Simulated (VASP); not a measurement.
# PbS (P1) in VASP: further runs, part 2 of 2

VASP 6.6.1. Earlier steps stand in the parts before.

### Step 3. Single point, PBE (atoms displaced as by thermal motion)

Input file INCAR:

```
SYSTEM = PbS
  PREC = Accurate
  ENCUT = 520
  EDIFF = 1E-6
  ISMEAR = 0
  SIGMA = 0.01
  LREAL = Auto
  LASPH = .TRUE.
  NELM = 80
  ALGO = Normal
  ISIF = 2
  LWAVE = .FALSE.
  LCHARG = .TRUE.
  GGA = PE
  LELF = .TRUE.
  LVHAR = .TRUE.
  NBANDS = 94
```

Input file KPOINTS:

```
regular mesh
0
G
  3 3 3
  0 0 0
```

Input file POSCAR:

```
PbS
1.0
    0.0000000000      5.9315000000      5.9315000000
    5.9315000000      0.0000000000      5.9315000000
    5.9315000000      5.9315000000      0.0000000000
Pb S
8 8
Direct
   -0.0044979435      0.0144113580      0.0211315954
    0.5098412108     -0.0102004648      0.0007033965
    0.0044715626      0.5083561878     -0.0168812347
    0.4641696124      0.5029233359      0.0012362437
    0.0018937545      0.0056656636      0.4796601241
    0.5273232697     -0.0001277531      0.4881635568
   -0.0050493919      0.4772633142      0.5125297554
    0.5117141536      0.4892495482      0.5017107622
    0.2493280324      0.2401595779      0.2743955627
    0.7217514209      0.2684565074      0.2530348526
    0.2573648291      0.7625345134      0.2488939245
    0.7345806778      0.7433681462      0.2741337600
    0.2280977269      0.2524784874      0.7693255326
    0.7529521774      0.2600791222      0.7566521766
    0.2187989789      0.7863127667      0.7586161706
    0.7733618863      0.7671306998      0.7408597448
```

Potentials or basis: VASP PAW PBE potentials, release 64 (Pb_d, S).

Started as:

```bash
> cat potpaw_PBE.64/Pb_d/POTCAR potpaw_PBE.64/S/POTCAR > POTCAR
> mpirun -np 1 vasp_std > vasp.out
```

OUTCAR:

```text
SYSTEM = PbS
   PREC = Accurate
   ENCUT = 520
   EDIFF = 1E-6
   ISMEAR = 0
   LREAL = Auto
   LASPH = .TRUE.
   NELM = 80
   ISIF = 2
   GGA = PE

 ion  position               nearest neighbor table
   1  0.996  0.014  0.021-  13 2.80  10 2.90  11 2.91  15 2.92  14 3.01  12 3.16   5 3.84   6 3.92
                             3 4.03   7 4.09   4 4.13   2 4.13
   2  0.510  0.990  0.001-  11 2.85  16 2.87  12 2.96  14 3.05  13 3.05   9 3.11   3 4.10   4 4.13
                             1 4.13
   3  0.004  0.508  0.983-  13 2.79  16 2.81  15 2.94  10 3.11  12 3.13   9 3.19   4 3.91   1 4.03
                             2 4.10   7 4.13
   4  0.464  0.503  0.001-   9 2.85  15 2.91  14 2.92  10 3.03  11 3.03  16 3.41   3 3.91   8 4.06
                             7 4.12   2 4.13   1 4.13
   5  0.002  0.006  0.480-  16 2.78  11 2.82   9 2.87  15 2.96  10 3.02  14 3.16   1 3.84   6 3.97
                             7 4.07   8 4.09
   6  0.527  1.000  0.488-  10 2.76  12 2.81   9 2.93  16 2.96  15 3.12  13 3.18   1 3.92   5 3.97
                             8 4.10
   7  0.995  0.477  0.513-  14 2.73   9 2.82  13 2.91  12 2.96  16 3.10  11 3.25   8 4.05   5 4.07
                             1 4.09   4 4.12   3 4.13
   8  0.512  0.489  0.502-  10 2.79  12 2.83  14 2.95  11 3.01  13 3.09  15 3.29   7 4.05   4 4.06
                             5 4.09   6 4.10
[... 223 lines left out ...]
      5     -11.0784      2.00000
      6     -11.0699      2.00000
[... 1319 lines left out ...]
     91       9.3091      0.00000
     92       9.4017      0.00000
 [bands above 92 left out]

------------------------ aborting loop because EDIFF is reached ----------------------------------------

  FORCE on cell =-STRESS in cart. coord.  units (eV):
  Direction    XX          YY          ZZ          XY          YZ          ZX
  --------------------------------------------------------------------------------------
  -------------------------------------------------------------------------------------
  Total        8.0208135      6.4559090      9.6291775      0.0598656      0.5694596      0.0614082
  in kB       30.7896961     24.7824581     36.9637629      0.2298074      2.1859987      0.2357292
  external PRESSURE =      30.8453057 kB  Pullay stress =       0.0000000 kB

 VOLUME and BASIS-vectors are now :
 -----------------------------------------------------------------------------
  energy-cutoff  :      520.00
  volume of cell :      417.37
      direct lattice vectors                 reciprocal lattice vectors
     0.000000000  5.931500000  5.931500000    -0.084295709  0.084295709  0.084295709
     5.931500000  0.000000000  5.931500000     0.084295709 -0.084295709  0.084295709
     5.931500000  5.931500000  0.000000000     0.084295709  0.084295709 -0.084295709

 POSITION                                       TOTAL-FORCE (eV/Angst)
 -----------------------------------------------------------------------------------
      0.21082      6.03016      5.99030        -0.664296     -0.191252     -0.194048
      5.87517      3.02830      8.89512         0.027260      0.031031     -0.007327
      8.84668      5.85789      3.04184         0.286162      0.061140      0.148510
      2.99042      2.76055      5.73631         0.073664      0.123855      0.302857
      2.87871      2.85634      0.04484         0.233918      0.393326      0.030090
      8.82628      6.02336      9.05856         0.225164     -0.132691     -0.770576
[... 8 lines left out ...]
      9.16375      5.79754      5.96182        -0.324649      0.209263     -0.174772
      8.94465      8.98161      9.13743         0.040958     -0.097807     -0.733224
 -----------------------------------------------------------------------------------
    total drift:                                0.008197     -0.005002      0.009189

  FREE ENERGIE OF THE ION-ELECTRON SYSTEM (eV)
  ---------------------------------------------------
  free  energy   TOTEN  =       -69.5075498603 eV

  energy  without entropy=      -69.5075498603  energy(sigma->0) =      -69.50754986
```

stdout:

```text
POSCAR found type information on POSCAR PbS
 POSCAR found :  2 types and      16 ions
 scaLAPACK will be used
 LDA part: xc-table for (Slater+PW92), standard interpolation
 POSCAR, INCAR and KPOINTS ok, starting setup
 FFT: planning ... GRIDC
 FFT: planning ... GRID_SOFT
 FFT: planning ... GRID
 WAVECAR not read
 entering main loop
```

Run time: 13 min. Hardware: 1 thread of Intel Xeon Platinum 8375C at 2.90GHz (Ice Lake), shared host; peak memory 0.74 GiB.

Results:

```
Free energy            : -69.5075 eV
Pressure               : 3.1 GPa
Largest force          : 0.814 eV/Å
Band gap on the k mesh : 0.55 eV
```

Forces in eV/Å, atoms in the order of the input:
```
Pb  -0.664 -0.191 -0.194
Pb   0.027  0.031 -0.007
Pb   0.286  0.061  0.149
Pb   0.074  0.124  0.303
Pb   0.234  0.393  0.030
Pb   0.225 -0.133 -0.771
Pb   0.175  0.010  0.455
Pb   0.418 -0.215 -0.031
S   -0.198 -0.248  0.553
S    0.118  0.040  0.464
S   -0.160  0.065 -0.163
S   -0.139 -0.136  0.199
S   -0.159  0.221  0.275
S    0.045 -0.135 -0.352
S   -0.325  0.209 -0.175
S    0.041 -0.098 -0.733
```

Levels at points of the mesh, in eV from the valence-band top:
| k point | band 76 | band 77 | band 78 | band 79 | band 80 | band 81 | band 82 | band 83 | band 84 | band 85 |
| --- | --- | --- | --- | --- | --- | --- | --- | --- | --- | --- |
| (0.00, 0.00, 0.00) | -1.59 | -0.18 | -0.10 | -0.05 | 0.00 | 0.55 | 0.60 | 0.69 | 0.75 | 2.04 |

Caveat: the cell differs from its parent crystal (atoms displaced as by thermal motion); the cell stands under pressure; spin-orbit coupling is left out, which moves the levels of the heavy elements.
